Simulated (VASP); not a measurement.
# Rb2Te: band edges, masses and strain, part 5 of 9

Wanted: where the band edges of Rb2Te lie, how heavy the carriers are and how strain moves the gap. The start is a computed cell from the Materials Project.

VASP 6.6.1, plane waves and PAW; the level of theory is named at each step.

So far, least gap on mesh and path (eV): step 3 (bands on a dense mesh, LDA) 1.66; step 5 (bands with spin-orbit coupling, LDA, spin-orbit coupling) 1.48.

**7. Dielectric tensor, Born charges and zone-centre modes (continued)**

Level of this step: LDA; plane waves and PAW (Rb_sv, Te) (VASP).

OUTCAR, selected parts (step 7):

```text
   k-points           NKPTS =     29   k-points in BZ     NKDIM =     29   number of bands    NBANDS=     18

   NELECT =      24.0000    total number of electrons

  Total       -1.2088425     -1.2088425     -1.2088425      0.0000000      0.0000000     -0.0000000
  in kB      -12.3419274    -12.3419274    -12.3419274      0.0000000      0.0000000     -0.0000000
  external PRESSURE =     -12.3419274 kB  Pullay stress =       0.0000000 kB

 POSITION                                       TOTAL-FORCE (eV/Angst)
 -----------------------------------------------------------------------------------
      2.14055      2.14055      2.14055        -0.000000      0.000000     -0.000000
      6.42166      6.42166      6.42166         0.000000     -0.000000      0.000000
      0.00000      0.00000      0.00000        -0.000000      0.000000      0.000000
 -----------------------------------------------------------------------------------
    total drift:                                0.000000     -0.000000      0.000000

 MACROSCOPIC STATIC DIELECTRIC TENSOR (including local field effects in DFT)
 ------------------------------------------------------
           3.571641    -0.000000     0.000000
          -0.000000     3.571641     0.000000
           0.000000     0.000000     3.571641
 ------------------------------------------------------

 PIEZOELECTRIC TENSOR (including local field effects)  for field in x, y, z        (C/m^2)
          XX          YY          ZZ          XY          YZ          ZX
  --------------------------------------------------------------------------------
  x     0.00000     0.00000     0.00000     0.00000     0.00000     0.00000
  y     0.00000     0.00000     0.00000     0.00000     0.00000     0.00000
  z     0.00000     0.00000     0.00000     0.00000     0.00000     0.00000

 BORN EFFECTIVE CHARGES (including local field effects) (in |e|, cummulative output)
 ---------------------------------------------------------------------------------
 ion    1
    1     0.97796     0.00000     0.00000
    2     0.00000     0.97796     0.00000
    3     0.00000     0.00000     0.97796
 ion    2
    1     0.97796     0.00000     0.00000
    2     0.00000     0.97796     0.00000
    3     0.00000     0.00000     0.97796
 ion    3
    1    -1.95591     0.00000     0.00000
    2     0.00000    -1.95591     0.00000
    3     0.00000     0.00000    -1.95591

 Eigenvectors and eigenvalues of the dynamical matrix
 ----------------------------------------------------

   1 f  =    2.191222 THz    13.767854 2PiTHz   73.091301 cm-1     9.062162 meV
             X         Y         Z           dx          dy          dz
      2.140552  2.140552  2.140552     0.396794    0.237875    0.011843
      6.421656  6.421656  6.421656     0.396794    0.237875    0.011843
      0.000000  0.000000  0.000000    -0.648267   -0.388631   -0.019348

   2 f  =    2.191222 THz    13.767854 2PiTHz   73.091301 cm-1     9.062162 meV
             X         Y         Z           dx          dy          dz
      2.140552  2.140552  2.140552     0.117616   -0.175698   -0.411664
      6.421656  6.421656  6.421656     0.117616   -0.175698   -0.411664
      0.000000  0.000000  0.000000    -0.192156    0.287048    0.672561

   3 f  =    2.191222 THz    13.767854 2PiTHz   73.091301 cm-1     9.062162 meV
             X         Y         Z           dx          dy          dz
      2.140552  2.140552  2.140552     0.207102   -0.355972    0.211100
      6.421656  6.421656  6.421656     0.207102   -0.355972    0.211100
      0.000000  0.000000  0.000000    -0.338355    0.581574   -0.344886

   4 f  =    1.958326 THz    12.304526 2PiTHz   65.322726 cm-1     8.098982 meV
             X         Y         Z           dx          dy          dz
      2.140552  2.140552  2.140552     0.341000    0.609724   -0.109341
      6.421656  6.421656  6.421656    -0.341000   -0.609724    0.109341
      0.000000  0.000000  0.000000     0.000000   -0.000000   -0.000000

   5 f  =    1.958326 THz    12.304526 2PiTHz   65.322726 cm-1     8.098982 meV
             X         Y         Z           dx          dy          dz
      2.140552  2.140552  2.140552     0.593229   -0.285508    0.258000
      6.421656  6.421656  6.421656    -0.593229    0.285508   -0.258000
      0.000000  0.000000  0.000000     0.000000   -0.000000   -0.000000

   6 f  =    1.958326 THz    12.304526 2PiTHz   65.322726 cm-1     8.098982 meV
             X         Y         Z           dx          dy          dz
      2.140552  2.140552  2.140552    -0.178320    0.216151    0.649215
      6.421656  6.421656  6.421656     0.178320   -0.216151   -0.649215
      0.000000  0.000000  0.000000    -0.000000   -0.000000   -0.000000

   7 f/i=    0.002042 THz     0.012828 2PiTHz    0.068102 cm-1     0.008444 meV
             X         Y         Z           dx          dy          dz
      2.140552  2.140552  2.140552     0.521618    0.116996   -0.007501
      6.421656  6.421656  6.421656     0.521618    0.116996   -0.007501
      0.000000  0.000000  0.000000     0.638548    0.143222   -0.009183

   8 f/i=    0.002042 THz     0.012828 2PiTHz    0.068102 cm-1     0.008444 meV
             X         Y         Z           dx          dy          dz
      2.140552  2.140552  2.140552     0.071770   -0.291623    0.442306
      6.421656  6.421656  6.421656     0.071770   -0.291623    0.442306
      0.000000  0.000000  0.000000     0.087859   -0.356996    0.541457

   9 f/i=    0.002042 THz     0.012828 2PiTHz    0.068102 cm-1     0.008444 meV
             X         Y         Z           dx          dy          dz
      2.140552  2.140552  2.140552    -0.092700    0.432548    0.300231
      6.421656  6.421656  6.421656    -0.092700    0.432548    0.300231
      0.000000  0.000000  0.000000    -0.113481    0.529512    0.367533

 MACROSCOPIC STATIC DIELECTRIC TENSOR IONIC CONTRIBUTION
 ------------------------------------------------------
           3.074419     0.000000    -0.000000
           0.000000     3.074419    -0.000000
          -0.000000    -0.000000     3.074419
 ------------------------------------------------------

 ELASTIC MODULI CONTR FROM IONIC RELAXATION (kBar)
 Direction    XX          YY          ZZ          XY          YZ          ZX
 --------------------------------------------------------------------------------
 XX           0.0000      0.0000      0.0000      0.0000      0.0000      0.0000
 YY           0.0000      0.0000      0.0000      0.0000      0.0000      0.0000
 ZZ           0.0000      0.0000      0.0000      0.0000      0.0000      0.0000
 XY           0.0000      0.0000      0.0000    -11.1271      0.0000      0.0000
 YZ           0.0000      0.0000      0.0000      0.0000    -11.1271     -0.0000
 ZX           0.0000      0.0000      0.0000      0.0000     -0.0000    -11.1271
 --------------------------------------------------------------------------------

 PIEZOELECTRIC TENSOR IONIC CONTR  for field in x, y, z        (C/m^2)
          XX          YY          ZZ          XY          YZ          ZX
  --------------------------------------------------------------------------------
  x     0.00000     0.00000     0.00000     0.00000     0.00000     0.00000
  y     0.00000     0.00000     0.00000     0.00000    -0.00000    -0.00000
  z     0.00000     0.00000     0.00000     0.00000     0.00000    -0.00000

[... 7 parts as in an earlier step ...]

[... 3 further parts left out ...]
```

Energies printed during the response cycles are not total energies of the cell. The dielectric response converges more slowly with the mesh than energies do, so tensor and charges may still move on a finer one.

This step gave:

```yaml
bands: 18
irreducible_k_points: 29
pressure_of_the_cell: -1.234 GPa
largest_force_of_the_cell: 0 eV/Å
fermi_energy: -0.1646 eV
valence_top_at_k: 0.5, 0.5, 0
```

Electronic dielectric tensor with local fields:

```
3.57 0.00 0.00
0.00 3.57 0.00
0.00 0.00 3.57
```

Ionic part of the static dielectric tensor:

```
3.07 0.00 0.00
0.00 3.07 0.00
0.00 0.00 3.07
```

Born effective charge (e), principal values of the symmetric part by kind of site:

| atom | atoms with these values | low | middle | high | mean |
| --- | --- | --- | --- | --- | --- |
| Rb1 | 2 | 0.98 | 0.98 | 0.98 | 0.98 |
| Te3 | 1 | -1.96 | -1.96 | -1.96 | -1.96 |

In full for Te3:

```
-1.96  0.00  0.00
 0.00 -1.96  0.00
 0.00  0.00 -1.96
```

Infrared lines, with heights relative to the strongest:

| position (cm⁻¹) | lines merged | squared mode dipole, relative |
| --- | --- | --- |
| 65 | 3 | 0.0 |
| 73 | 3 | 100 |

Transverse limit, no LO-TO splitting. Modes at Γ, with each element's share of the kinetic energy:

| mode | frequency (cm⁻¹) | symmetry | IR | Rb % | Te % |
| --- | --- | --- | --- | --- | --- |
| 1 | -0.1 | acoustic | 4.5e-8 | 57 | 43 |
| 2 | -0.1 | acoustic | 4.5e-8 | 57 | 43 |
| 3 | -0.1 | acoustic | 4.5e-8 | 57 | 43 |
| 4 | 65.3 | T2g | 0 | 100 | 0 |
| 5 | 65.3 | T2g | 0 | 100 | 0 |
| 6 | 65.3 | T2g | 0 | 100 | 0 |
| 7 | 73.1 | T1u | 0.052 | 43 | 57 |
| 8 | 73.1 | T1u | 0.052 | 43 | 57 |
| 9 | 73.1 | T1u | 0.052 | 43 | 57 |

Displacements in mode 4 (65.3 cm⁻¹), the largest set to 1:
```
Rb1 -0.27  0.33  1.00
Rb2  0.27 -0.33 -1.00
Te3  0.00  0.00  0.00
```

Displacements in mode 8 (73.1 cm⁻¹), the largest set to 1:
```
Rb1  0.21 -0.32 -0.75
Rb2  0.21 -0.32 -0.75
Te3 -0.29  0.43  1.00
```

**8. Bands on the mesh of the strain series**

The unstrained gap is taken on the mesh of the strained cells, so that mesh errors cancel.

INCAR reads:

```
SYSTEM = Rb2Te
PREC = Accurate
ENCUT = 400
EDIFF = 1E-06
NELM = 100
ISMEAR = 0
SIGMA = 0.02
LREAL = .FALSE.
ALGO = Normal
GGA = CA
NBANDS = 25
LORBIT = 11
LWAVE = .FALSE.
LCHARG = .FALSE.
KPAR = 4
ISIF = 2
```

POSCAR reads:

```
Rb2Te
1.0
    0.0000000000      4.2811040000      4.2811040000
    4.2811040000      0.0000000000      4.2811040000
    4.2811040000      4.2811040000      0.0000000000
Rb Te
2 1
Direct
    0.2500000000      0.2500000000      0.2500000000
    0.7500000000      0.7500000000      0.7500000000
    0.0000000000      0.0000000000      0.0000000000
```

KPOINTS reads:

```
Automatic mesh
0
Gamma
6 6 6
0 0 0
```

KPOINTS_OPT reads:

```
Line mode
16
Line-mode
Reciprocal
  0.00000000   0.00000000   0.00000000 GAMMA
  0.50000000   0.00000000   0.50000000 X

  0.50000000   0.00000000   0.50000000 X
  0.50000000   0.25000000   0.75000000 W

  0.50000000   0.25000000   0.75000000 W
  0.37500000   0.37500000   0.75000000 K

  0.37500000   0.37500000   0.75000000 K
  0.00000000   0.00000000   0.00000000 GAMMA

  0.00000000   0.00000000   0.00000000 GAMMA
  0.50000000   0.50000000   0.50000000 L

  0.50000000   0.50000000   0.50000000 L
  0.62500000   0.25000000   0.62500000 U

  0.62500000   0.25000000   0.62500000 U
  0.50000000   0.25000000   0.75000000 W

  0.50000000   0.25000000   0.75000000 W
  0.50000000   0.50000000   0.50000000 L

  0.50000000   0.50000000   0.50000000 L
  0.37500000   0.37500000   0.75000000 K

  0.62500000   0.25000000   0.62500000 U
  0.50000000   0.00000000   0.50000000 X
```

PAW data sets: Rb_sv and Te (LDA family, release 64).

On the command line:

```console
$ mpirun -np 4 vasp_std
```

Output:

```text
[... set-up lines as in an earlier step ...]
 entering main loop
       N       E                     dE             d eps       ncg     rms          rms(c)
DAV:   1     0.108123782910E+03    0.10812E+03   -0.79900E+03   800   0.617E+02
DAV:   2     0.147545782516E+00   -0.10798E+03   -0.10426E+03   986   0.152E+02
DAV:   3    -0.952791641114E+01   -0.96755E+01   -0.96357E+01  1324   0.390E+01
DAV:   4    -0.975583460449E+01   -0.22792E+00   -0.22779E+00  1112   0.572E+00
DAV:   5    -0.976411131101E+01   -0.82767E-02   -0.82763E-02  1222   0.844E-01    0.384E+00
DAV:   6    -0.904170537631E+01    0.72241E+00   -0.87022E-01   948   0.285E+00    0.261E+00
DAV:   7    -0.891597725702E+01    0.12573E+00   -0.68265E-01   980   0.210E+00    0.156E+00
DAV:   8    -0.892730024240E+01   -0.11323E-01   -0.16388E-01   885   0.104E+00    0.521E-01
DAV:   9    -0.891425157281E+01    0.13049E-01   -0.48856E-02   859   0.533E-01    0.147E-01
DAV:  10    -0.891527419918E+01   -0.10226E-02   -0.46228E-03  1043   0.197E-01    0.915E-02
DAV:  11    -0.891563471529E+01   -0.36052E-03   -0.10519E-03   956   0.989E-02    0.384E-02
DAV:  12    -0.891562207881E+01    0.12636E-04   -0.76818E-05  1140   0.303E-02    0.267E-02
DAV:  13    -0.891563289857E+01   -0.10820E-04   -0.21142E-05   931   0.186E-02    0.122E-02
DAV:  14    -0.891562848790E+01    0.44107E-05   -0.27121E-05   942   0.134E-02    0.752E-03
DAV:  15    -0.891562829936E+01    0.18854E-06   -0.29128E-06   804   0.514E-03
   1 F= -.89156283E+01 E0= -.89156283E+01  d E =-.799188E-44
 Start KPOINTS_OPT (optional k-point list driver)
k-point batch [1-16\160]
       N       E                     dE             ncg
DAV:   1    -0.234761069331E+04   -0.68073E+04      800
DAV:   2    -0.398968356668E+04   -0.16421E+04     1036
DAV:   3    -0.410967525614E+04   -0.11999E+03     1269
DAV:   4    -0.411281566969E+04   -0.31404E+01     1167
DAV:   5    -0.411289417618E+04   -0.78506E-01     1248
DAV:   6    -0.411289525334E+04   -0.10772E-02     1142
DAV:   7    -0.411289527398E+04   -0.20640E-04     1232
DAV:   8    -0.411289527440E+04   -0.42189E-06      878
[...]
k-point batch [145-160\160]
       N       E                     dE             ncg
DAV:   1    -0.224340920440E+04   -0.10466E+05      800
DAV:   2    -0.395859565047E+04   -0.17152E+04      968
DAV:   3    -0.410833485669E+04   -0.14974E+03     1355
DAV:   4    -0.411346733763E+04   -0.51325E+01     1135
DAV:   5    -0.411362837925E+04   -0.16104E+00     1277
DAV:   6    -0.411363201016E+04   -0.36309E-02     1144
DAV:   7    -0.411363204831E+04   -0.38151E-04     1245
DAV:   8    -0.411363204915E+04   -0.83826E-06      968
```

The job ended after 28 s (4 MPI ranks of Intel Xeon 6975P-C (Granite Rapids), shared host; peak memory 0.89 GiB; 1.8 min of CPU time).

OUTCAR, selected parts (step 8):

```text
   k-points           NKPTS =     16   k-points in BZ     NKDIM =     16   number of bands    NBANDS=     25

   NELECT =      24.0000    total number of electrons

 E-fermi :  -0.1224

 k-point     1 :       0.0000    0.0000    0.0000
  band No.  band energies     occupation
    ...
      8     -10.6967      2.00000
      9      -8.9126      2.00000
     10      -0.5214      2.00000
     11      -0.5214      2.00000
     12      -0.5214      2.00000
     13       1.3460      0.00000
     14       3.9224      0.00000
     15       3.9224      0.00000
     16       5.8863      0.00000
     17       5.8863      0.00000
    ...

  Total       -1.2071877     -1.2071877     -1.2071877     -0.0000000     -0.0000000      0.0000000
  in kB      -12.3250323    -12.3250323    -12.3250323     -0.0000000     -0.0000000      0.0000000
  external PRESSURE =     -12.3250323 kB  Pullay stress =       0.0000000 kB

 POSITION                                       TOTAL-FORCE (eV/Angst)
 -----------------------------------------------------------------------------------
      2.14055      2.14055      2.14055        -0.000000     -0.000000     -0.000000
      6.42166      6.42166      6.42166         0.000000      0.000000      0.000000
      0.00000      0.00000      0.00000        -0.000000      0.000000      0.000000
 -----------------------------------------------------------------------------------
    total drift:                                0.000000     -0.000000      0.000000

  FREE ENERGIE OF THE ION-ELECTRON SYSTEM (eV)
  ---------------------------------------------------
  free  energy   TOTEN  =        -8.9156282994 eV

  energy  without entropy=       -8.9156282994  energy(sigma->0) =       -8.91562830

[... 9 parts as in an earlier step ...]

[... 7 further parts left out ...]
```

This step gave:

```yaml
scf_cycles: 15
bands: 25
irreducible_k_points: 16
free_energy_toten: -8.916 eV
fermi_energy: -0.1224 eV
pressure: -1.233 GPa
least_gap_on_mesh_and_path: 1.662 eV
least_direct_gap_on_mesh_and_path: 1.867 eV
```

Electronic bands along the path, in eV, zero at the valence-band top; v1 is the highest filled band, c1 the lowest empty one:

| point | v4 | v3 | v2 | v1 | c1 | c2 | c3 | c4 |
| --- | --- | --- | --- | --- | --- | --- | --- | --- |
| Γ | -8.60 | -0.21 | -0.21 | -0.21 | 1.66 | 4.24 | 4.24 | 6.20 |
| 0.53 of the way | -8.45 | -0.64 | -0.09 | -0.09 | 3.02 | 3.83 | 4.65 | 4.68 |
| X | -8.36 | -0.80 | 0.00 | 0.00 | 2.84 | 3.77 | 5.18 | 5.42 |
| 0.47 of the way | -8.36 | -0.70 | -0.11 | 0.00 | 2.91 | 3.92 | 4.99 | 5.39 |
| W | -8.36 | -0.42 | -0.42 | -0.01 | 3.01 | 4.38 | 4.38 | 5.26 |
| 0.53 of the way | -8.36 | -0.56 | -0.27 | -0.01 | 3.01 | 4.11 | 4.72 | 5.26 |
| K | -8.36 | -0.60 | -0.22 | -0.02 | 3.02 | 4.02 | 4.97 | 5.27 |
| 0.53 of the way | -8.47 | -0.52 | -0.16 | -0.13 | 2.87 | 4.20 | 4.31 | 5.28 |
| Γ | -8.60 | -0.21 | -0.21 | -0.21 | 1.66 | 4.24 | 4.24 | 6.20 |
| 0.47 of the way | -8.50 | -0.48 | -0.15 | -0.15 | 2.54 | 4.32 | 4.32 | 5.23 |
| L | -8.40 | -0.62 | -0.08 | -0.08 | 3.55 | 3.94 | 4.54 | 4.54 |
| 0.47 of the way | -8.38 | -0.55 | -0.21 | -0.06 | 3.46 | 3.88 | 4.71 | 4.72 |
| U | -8.36 | -0.60 | -0.22 | -0.02 | 3.02 | 4.02 | 4.97 | 5.27 |
| 0.47 of the way | -8.36 | -0.56 | -0.27 | -0.01 | 3.01 | 4.11 | 4.72 | 5.26 |
| W | -8.36 | -0.42 | -0.42 | -0.01 | 3.01 | 4.38 | 4.38 | 5.26 |
| 0.47 of the way | -8.38 | -0.51 | -0.28 | -0.04 | 3.29 | 4.07 | 4.63 | 4.84 |
| L | -8.40 | -0.62 | -0.08 | -0.08 | 3.55 | 3.94 | 4.54 | 4.54 |
| 0.47 of the way | -8.38 | -0.55 | -0.21 | -0.06 | 3.46 | 3.88 | 4.71 | 4.72 |
| K | -8.36 | -0.60 | -0.22 | -0.02 | 3.02 | 4.02 | 4.97 | 5.27 |
| jump to U | -8.36 | -0.60 | -0.22 | -0.02 | 3.02 | 4.02 | 4.97 | 5.27 |
| 0.47 of the way | -8.36 | -0.74 | -0.07 | -0.01 | 2.89 | 3.86 | 5.21 | 5.22 |
| X | -8.36 | -0.80 | 0.00 | 0.00 | 2.84 | 3.77 | 5.18 | 5.42 |

Of the projections kept (Rb, Te), the largest for each band there; the rest of the weight can lie on other orbitals:

| point | v4 | v3 | v2 | v1 | c1 | c2 | c3 | c4 |
| --- | --- | --- | --- | --- | --- | --- | --- | --- |
| Γ | Te 0.99 | Te 0.93 | Te 0.93 | Te 0.93 | Te 0.52 | Rb 0.90 | Rb 0.90 | Rb 0.62 |
| X | Te 0.89 | Te 0.90 | Te 0.91 | Te 0.91 | Rb 0.90 | Rb 0.88 | Rb 1.00 | Te 0.71 |
| W | Te 0.89 | Te 0.90 | Te 0.90 | Te 0.90 | Rb 0.82 | Rb 0.63 | Rb 0.63 | Rb 0.85 |
| K | Te 0.89 | Te 0.90 | Te 0.89 | Te 0.91 | Rb 0.80 | Rb 0.71 | Te 0.56 | Rb 0.86 |
| Γ | Te 0.99 | Te 0.93 | Te 0.93 | Te 0.93 | Te 0.52 | Rb 0.90 | Rb 0.90 | Rb 0.62 |
| L | Te 0.90 | Te 0.87 | Te 0.92 | Te 0.92 | Rb 0.67 | Te 0.62 | Rb 0.87 | Rb 0.87 |

The value for the least gap on mesh and path stays at 1.66 eV, as in step 3 (changed since: k-mesh 6×6×6 and points per path segment 16).

(Continued in part 6 of 9.)

[Lines on the potential files, build, host, timing and source positions are cut from VASP's logs without a mark.]

[Logs are printed without paths, hosts, clocks, repeated set-up lines and the standing remarks that a program may print on its own settings, such as how far it seeks lower states.]

[Hosts, paths, dates, database ids (printed as entryN), source tags and the programs' standing remarks are cut or masked in the printed files.]

[In band tables of VASP the shares of atoms and orbitals are scaled to a sum of 1 inside the atoms' spheres.]
